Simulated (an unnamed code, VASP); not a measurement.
# BaS in two plane-wave programs, part 2 of 2

One calculation is typed for both programs; each brings its own data sets. How far apart do they land? The cell is taken from a series of runs on this material, whose earlier steps may have relaxed, scaled, displaced or heated it; both programs get it as it stands.

VASP 6.6.1 and the unnamed code.

So far: Starting point; VASP: zone-centre phonons, PBE.

### Step 3. The unnamed code: zone-centre phonons, PBE

Level of this step: the unnamed code beside VASP: Kohn-Sham DFT, plane waves, PBE (unnamed code).

Unnamed-code runs on norm-conserving files, of PseudoDojo where its log says so.

The same cell, functional and mesh now go to the unnamed code.

input.yaml reads:

```yaml
crystal:
  lattice:
    - [-3.212813123, 0.0, 3.212813123]
    - [0.0, 3.212813123, 3.212813123]
    - [-3.212813123, 3.212813123, 0.0]
  atoms:
    - { symbol: Ba, position: [0.0, 0.0, 0.0] }
    - { symbol: S, position: [0.5, 0.5, 0.5] }
kpoints:
  mp_grid: { grid: [6, 6, 6] }
hamiltonian:
  xc: pbe
  pseudopotentials: { kind: nc, accuracy: standard }
scf:
  occupations: { method: fixed }
output:
  eigenvalues: true
basis:
  ecutwfc: 775.525
phonons:
  method: dfpt
  dielectric: true
  rigid_motions: translations
  qmesh: [2, 2, 2]
  temperatures: { t_max: 1000, t_step: 50 }
  qpath:
    path:
      - [[0.0, 0.0, 0.0], [0.0, 0.5, 0.5], [0.0, 0.625, 0.375]]
      - [[-0.375, 0.375, 0.0], [0.0, 0.0, 0.0], [0.0, 0.5, 0.0], [-0.25, 0.5, 0.25], [0.0, 0.5, 0.5]]
    npoints: 12
```

The run is started by

```sh
> dft run input.yaml --threads 2 --pin off --max-ram 4096MiB --backend cpu --events-out ev --progress --plain --runs-dir out
```

Numbers of over 12 decimals in the logs are rounded to 6 here.

The log of the run:

```text
Engine: dft, aarch64-unknown-linux-gnu
Pseudopotentials: kind: nc
Pseudopotential: Ba, nc, valence charge 10, recommended cutoff 770 eV (normal), Ba.nc.paw (PseudoDojo's, or run here from an input of PseudoDojo's; its table is named by hamiltonian.pseudopotentials.accuracy)
Pseudopotential: S, nc, valence charge 6, recommended cutoff 770 eV (normal), S.nc.paw (PseudoDojo's, or run here from an input of PseudoDojo's; its table is named by hamiltonian.pseudopotentials.accuracy)
Functional definition: PBE
  parameter kappa = 0.804
  parameter beta = 0.066725
  exchange = pbe_x(kappa = kappa, mu = beta*pi^2/3)
  correlation = pbe_c(beta = beta)
Crystal: 2 atoms, lattice volume = 66.326 Å³
Basis set: ecut = 775.525 eV, 3287 PW (Γ), exchange–correlation on 90×90×90 points (8 copies of the dense FFT grid, shifted against one another)
Bands: 12, of which v1, the nominal top of the filled ones, is band 8 counted from 1 (7 counted from 0)
Symmetry: 48 space group operations
k-points: 30 of 216 (irreducible under 8 space group operations, time reversal used)
Non-local potential: Ba, projectors of the file, l = 0: 2, l = 1: 2, l = 2: 2, l = 3: 2
Non-local potential: S, projectors of the file, l = 0: 2, l = 1: 2, l = 2: 2
Initial density: superposition of atomic densities (chi_scale 0.1, normalization cell, long waves kept (reshape's long-wave potential 0.00 eV rms))
Initial wavefunctions: pseudopotential atomic-orbital guess
Functional: x = pbe(κ = 0.804, μ = 0.219515), c = pbe(β = 0.066725)
SCF iter   1: F=—  HF=-1065.648443 eV  |F-HF|=—  |Δ(HF+E_count)|=         —  Δρ=2.19e-2  dr2=4.92e-1  ethr=3.10e-3  ⟨swp⟩=7.4  Hψ=2558  notcnv=0  defer=44
preconditioner: auto → none  [insulator: Δε(μ)=1.847 eV  Ē_g=11.891 eV  n_scr=14 (ndim 8)  ℏωp=17.1 eV  f_vac=0.000  ε∞_Penn≈3.1]
SCF iter   2: F=—  HF=-1065.546316 eV  |F-HF|=—  |Δ(HF+E_count)|=   1.02e-1  Δρ=9.04e-3  dr2=9.55e-2  ethr=3.07e-3  ⟨swp⟩=4.5  Hψ=958  notcnv=0  defer=53
SCF iter   3: F=—  HF=-1065.555494 eV  |F-HF|=—  |Δ(HF+E_count)|=   9.18e-3  Δρ=4.79e-3  dr2=1.61e-2  ethr=5.97e-4  ⟨swp⟩=2.1  Hψ=524  notcnv=0  defer=52
SCF iter   4: F=—  HF=-1065.560360 eV  |F-HF|=—  |Δ(HF+E_count)|=   4.87e-3  Δρ=8.57e-4  dr2=7.09e-4  ethr=1.01e-4  ⟨swp⟩=3.2  Hψ=575  notcnv=0  defer=55
SCF iter   5: F=—  HF=-1065.560979 eV  |F-HF|=—  |Δ(HF+E_count)|=   6.18e-4  Δρ=1.22e-4  dr2=6.08e-6  ethr=4.43e-6  ⟨swp⟩=3.8  Hψ=701  notcnv=0  defer=56
SCF iter   6: F=—  HF=-1065.560991 eV  |F-HF|=—  |Δ(HF+E_count)|=   1.23e-5  Δρ=1.38e-5  dr2=1.94e-7  ethr=3.80e-8  ⟨swp⟩=3.6  Hψ=801  notcnv=0  defer=54
SCF iter   7: F=—  HF=-1065.561018 eV  |F-HF|=—  |Δ(HF+E_count)|=   2.72e-5  Δρ=3.13e-6  dr2=6.56e-9  ethr=1.21e-9  ⟨swp⟩=2.1  Hψ=558  notcnv=0  defer=54
SCF iter   8: F=-1065.561018 eV  HF=-1065.561018 eV  |F-HF|=2.05e-12  |Δ(HF+E_count)|=  7.56e-10  Δρ=2.81e-7  dr2=2.71e-11  ethr=1.00e-12  ⟨swp⟩=19.9  Hψ=5871  notcnv=0
SCF 1 converged in 8 iterations: F = -1065.561018 eV  dr2 = 2.71e-11
NSCF: frozen V_eff on 3 k-points
DFPT response loops at Γ: preconditioner auto → none (the input reference at scf.mixing.eps_inf says where Resta's filter doesn't serve); β = 0.50; Broyden in place of MSR1
── the response to a field inside a basis, on 6×6×6 k-points: an SCF that follows is theirs, and a resumed run solves both again ──
Bands: 9, of which v1, the nominal top of the filled ones, is band 8 counted from 1 (7 counted from 0)
k-points: 28 of 216 (irreducible under 12 space group operations)
Initial density: handed on by an earlier stage of this run
Initial wavefunctions: pseudopotential atomic-orbital guess (no wavefunctions were taken with the density)
Eigensolver: Dense (28 Hₖ)
SCF iter   1: F=—  HF=-1065.559368 eV  |F-HF|=—  |Δ(HF+E_count)|=         —  Δρ=6.12e-5  dr2=3.92e-7  ethr=1.00e-1
preconditioner: auto → none  [insulator: Δε(μ)=2.485 eV  Ē_g=10.364 eV  n_scr=14 (ndim 8)  ℏωp=17.1 eV  f_vac=0.000  ε∞_Penn≈3.7]
SCF iter   2: F=-1065.559371 eV  HF=-1065.559370 eV  |F-HF|=6.64e-7  |Δ(HF+E_count)|=   1.95e-6  Δρ=3.10e-5  dr2=7.89e-8  ethr=2.45e-9
SCF 1 converged in 2 iterations: F = -1065.559371 eV  dr2 = 7.89e-8
DFPT response loops at Γ: mixed as the last ones told, above
NSCF: frozen V_eff on 16 k-points
NSCF: frozen V_eff on 136 k-points
DFPT response loops at q = (0, 0, -0.5) (fractional): preconditioner auto → Resta (q_TF=auto, 2.153 Å⁻¹)  ε∞=5.2 (no band partly filled); β = 1.00, the filter's whole step (`scf.mixing.beta` (0.50) is not read by the response loops at its default; to damp them type it under 1.00, their step now; it binds the ground state too); Broyden in place of MSR1
NSCF: frozen V_eff on 92 k-points
DFPT response loops at q = (0, -0.5, -0.5) (fractional): mixed as the last ones told, above
SCF converged after 8 iterations
Free energy (F): -1065.561018 eV
Harris-Foulkes:  -1065.561018 eV  (|F-HF|=2.05e-12)
Internal energy: -1065.561018 eV  (E = F + TS)
E sigma→0 (E₀):  -1065.561018 eV
Fermi energy:    5.671995 eV
--- Per-component energies (eV) ---
  E_band       = -53.290713
  E_kinetic    = 283.803777
  E_local      = -511.430006  (includes V_loc(G=0)·N_el)
  E_nonlocal   = 145.866759
  E_hartree    = 127.226746
  E_xc         = -265.835587
  E_vxc        = -225.984688  (∫ρ·V_xc dr)
  E_ewald      = -845.192708
  E_smearing   = -0.000000  (= −TS)
  E_closure    = -0.000000  (closes the sum)
  Σ components = -1065.561018   (vs F -1065.561018, Δ=0.00e0)
--- Band table (eV; the first three rows and the last of 30) ---
  k-point 0: bands = [... 4 lower, -4.5952, 5.6720, 5.6720, 5.6720, 9.2672, 9.6348, 9.6348, 9.6348]
  k-point 1: bands = [... 4 lower, -4.1548, 5.0631, 5.3678, 5.3678, 9.6263, 10.0136, 10.0136, 10.2210]
  k-point 2: bands = [... 4 lower, -3.6331, 4.2012, 4.8894, 4.8894, 10.1144, 11.0354, 11.0354, 11.6693]
  k-point 29: bands = [... 4 lower, -4.5045, 5.1995, 5.5553, 5.5553, 7.9062, 11.6520, 11.6790, 13.1790]
--- Phonons (Γ-DFPT): 2 representative perturbations + reference, on 30 of 216 k-points (Σ response iterations 6) ---
  k mesh reduced under 8 symmetry operations, with k and −k counted as one. Each operation leaves every solved perturbation unchanged. A smaller set is not considered because the run solves the response to a homogeneous field
  ASR residual: 2.321e-4 → 0.000e0 eV/Å²; symmetrization residual: 1.746e-6 eV/Å²
  ASR residual per site (eV/Å²): 2.96e-5 2.32e-4
  Γ frequencies (cm⁻¹): 0.00 0.00 0.00 135.38 135.38 135.38
  ε∞ (high-frequency dielectric tensor):
        4.746587    -0.000000    -0.000000
       -0.000000     4.746587    -0.000000
       -0.000000    -0.000000     4.746587
  ε⁰ (static dielectric tensor: ions relaxed, cell fixed):
       15.292178    -0.000000     0.000000
       -0.000000    15.292178     0.000000
        0.000000     0.000000    15.292178
  ε⁰ − ε∞ (ionic part):
       10.545591    -0.000000     0.000000
       -0.000000    10.545591     0.000000
        0.000000     0.000000    10.545591
  softest optical mode at Γ: 135.38 cm⁻¹; the repairs (sum rule, projections) moved no ω² at Γ by more than (1.43 cm⁻¹)²
  Born effective charges Z* (e; rows j = field, columns β = displacement):
    site 0:
         2.60219    0.00000    0.00000
        -0.00000    2.60219    0.00000
        -0.00000   -0.00000    2.60219
    site 1:
        -2.60219   -0.00000   -0.00000
         0.00000   -2.60219   -0.00000
         0.00000    0.00000   -2.60219
  Z* charge neutrality: 1.891e-3 e pre-enforcement
  solved inside a basis spanned on kpoints, on 6×6×6 k-points, its susceptibility summed on 10×10×10: ε∞ is read to err by 1.2e-2, Z* by 1.2e-2 e (field_mesh: kpoints solves on kpoints); Z* is corrected for what the basis lacks
  optical modes at Γ without the LO–TO term, one row a degenerate level:
      ω (cm⁻¹)  modes    IR ((D/Å)²/amu)
        135.38      3            18.0311
  optical modes at Γ + LO–TO along q̂ = [1.0000, 0.0000, 0.0000]:
      ω (cm⁻¹)  modes    IR ((D/Å)²/amu)
        135.38      2            12.0208
        242.99      1             6.0104
  optical modes at Γ + LO–TO along q̂ = [0.0000, 1.0000, 0.0000]:
      ω (cm⁻¹)  modes    IR ((D/Å)²/amu)
        135.38      2            12.0208
        242.99      1             6.0104
  optical modes at Γ + LO–TO along q̂ = [0.0000, 0.0000, 1.0000]:
      ω (cm⁻¹)  modes    IR ((D/Å)²/amu)
        135.38      2            12.0208
        242.99      1             6.0104
--- Phonons (arbitrary-q DFPT): 3 irreducible q on the 2×2×2 mesh ---
  q = [0.0000, 0.0000, 0.0000] (star 1, of the zone-centre solve; hermiticity 1.99e-6, symmetrization 4.94e-15): 0.00 0.00 0.00 135.38 135.38 135.38
  q = [0.0000, 0.0000, -0.5000] (star 4, 2 solved perturbations on 68 of 216 k-point pairs; hermiticity 4.75e-13, symmetrization 2.57e-13): 68.89 68.89 129.76 157.42 157.42 219.84
  q = [0.0000, -0.5000, -0.5000] (star 3, 4 solved perturbations in 152 linear systems a pass and spin channel, the states on 46 of 216 k-point pairs; hermiticity 4.33e-7, symmetrization 1.50e-13): 63.71 63.71 99.41 145.28 145.28 169.69
  sum rule: each row above includes the acoustic sum rule's correction from the zone centre's row sums; it moved no ω² by more than (1.40 cm⁻¹)²
  mesh force constants: q→R imaginary residual 2.14e-17; ASR residual 2.321e-4 → 0.000e0 eV/Å²; symmetrization residual 2.220e-15 eV/Å²
  interpolated dispersion: 75 rows × 6 modes
  density of states and harmonic sums: on the 18×18×18 q-mesh, interpolated from the force constants of a 2×2×2 supercell (with the dipole–dipole term)
  largest difference from the sums on the solved wave vectors: F 7.39e-2 eV, S 1.06e-4 and C_V 3.22e-5 eV/K
  zero-point energy: 0.046088 eV/cell   skipped modes (ω ≤ 0): 3   left out of the sums: 8.57e-5 of the cell's modes: C_V's classical limit lies that fraction below 3 k_B per atom; for a crystal, a wire or a layer, F and S can be off by more, and a phonons.interpolated_qmesh denser along its periods is the remedy for the sampling
```

It took 51 s on 2 threads of Arm Neoverse V2, shared host.

### Step 4. Comparison

Known differences besides the potentials themselves: fixed occupations in the unnamed code, narrow Gaussian smearing in VASP; VASP's run holds the zone centre alone; VASP's response is taken on the typed mesh, the unnamed code refines its own for the field response alone; the cutoff is 775.525 eV in the unnamed code and 500 eV in VASP. Total energies have different zeros and are not compared.

Compared:

| quantity | unnamed code | VASP | difference |
| --- | --- | --- | --- |
| ε∞ xx | 4.75 | 4.87 | -2.62 % |
| ε∞ yy | 4.75 | 4.87 | -2.62 % |
| ε∞ zz | 4.75 | 4.87 | -2.62 % |
| Born charge of Ba1 (mean of the diagonal) (e) | 2.60 | 2.62 | -0.02 |
| Born charge of S2 (mean of the diagonal) (e) | -2.60 | -2.62 | +0.02 |
| optical mode 1 to 3 (cm⁻¹) | 135.4 | 142.2 | -4.82 % |

Modes are paired by rising frequency, not by their patterns, so a pair may set unlike modes beside each other; they are those without the splitting of longitudinal modes.

### Step 5. Outcome

```
r.m.s. difference of the optical zone-centre modes, each program's sorted by frequency (zone-centre phonons, PBE) : 6.9 cm⁻¹
difference in optical mode 1 to 3 (zone-centre phonons, PBE)                                                      : -4.8 %
```

In words: The r.m.s. difference of the optical zone-centre modes, each program's sorted by frequency is 6.9 cm⁻¹ (zone-centre phonons, PBE). Among the rows given in per cent, the largest difference of the zone-centre phonons, PBE pair is in optical mode 1 to 3, -4.8 %. How closely two codes agree says nothing of how well the functional describes the real material.

[Lines on the potential files, build, host, timing and source positions are cut from VASP's logs without a mark.]

[Logs are printed without paths, hosts, clocks, repeated set-up lines and the standing remarks that a program may print on its own settings, such as how far it seeks lower states.]

[Hosts, paths, dates, database ids (printed as entryN), source tags and the programs' standing remarks are cut or masked in the printed files.]

[VASP runs that did not converge can be left out without a line of their own.]
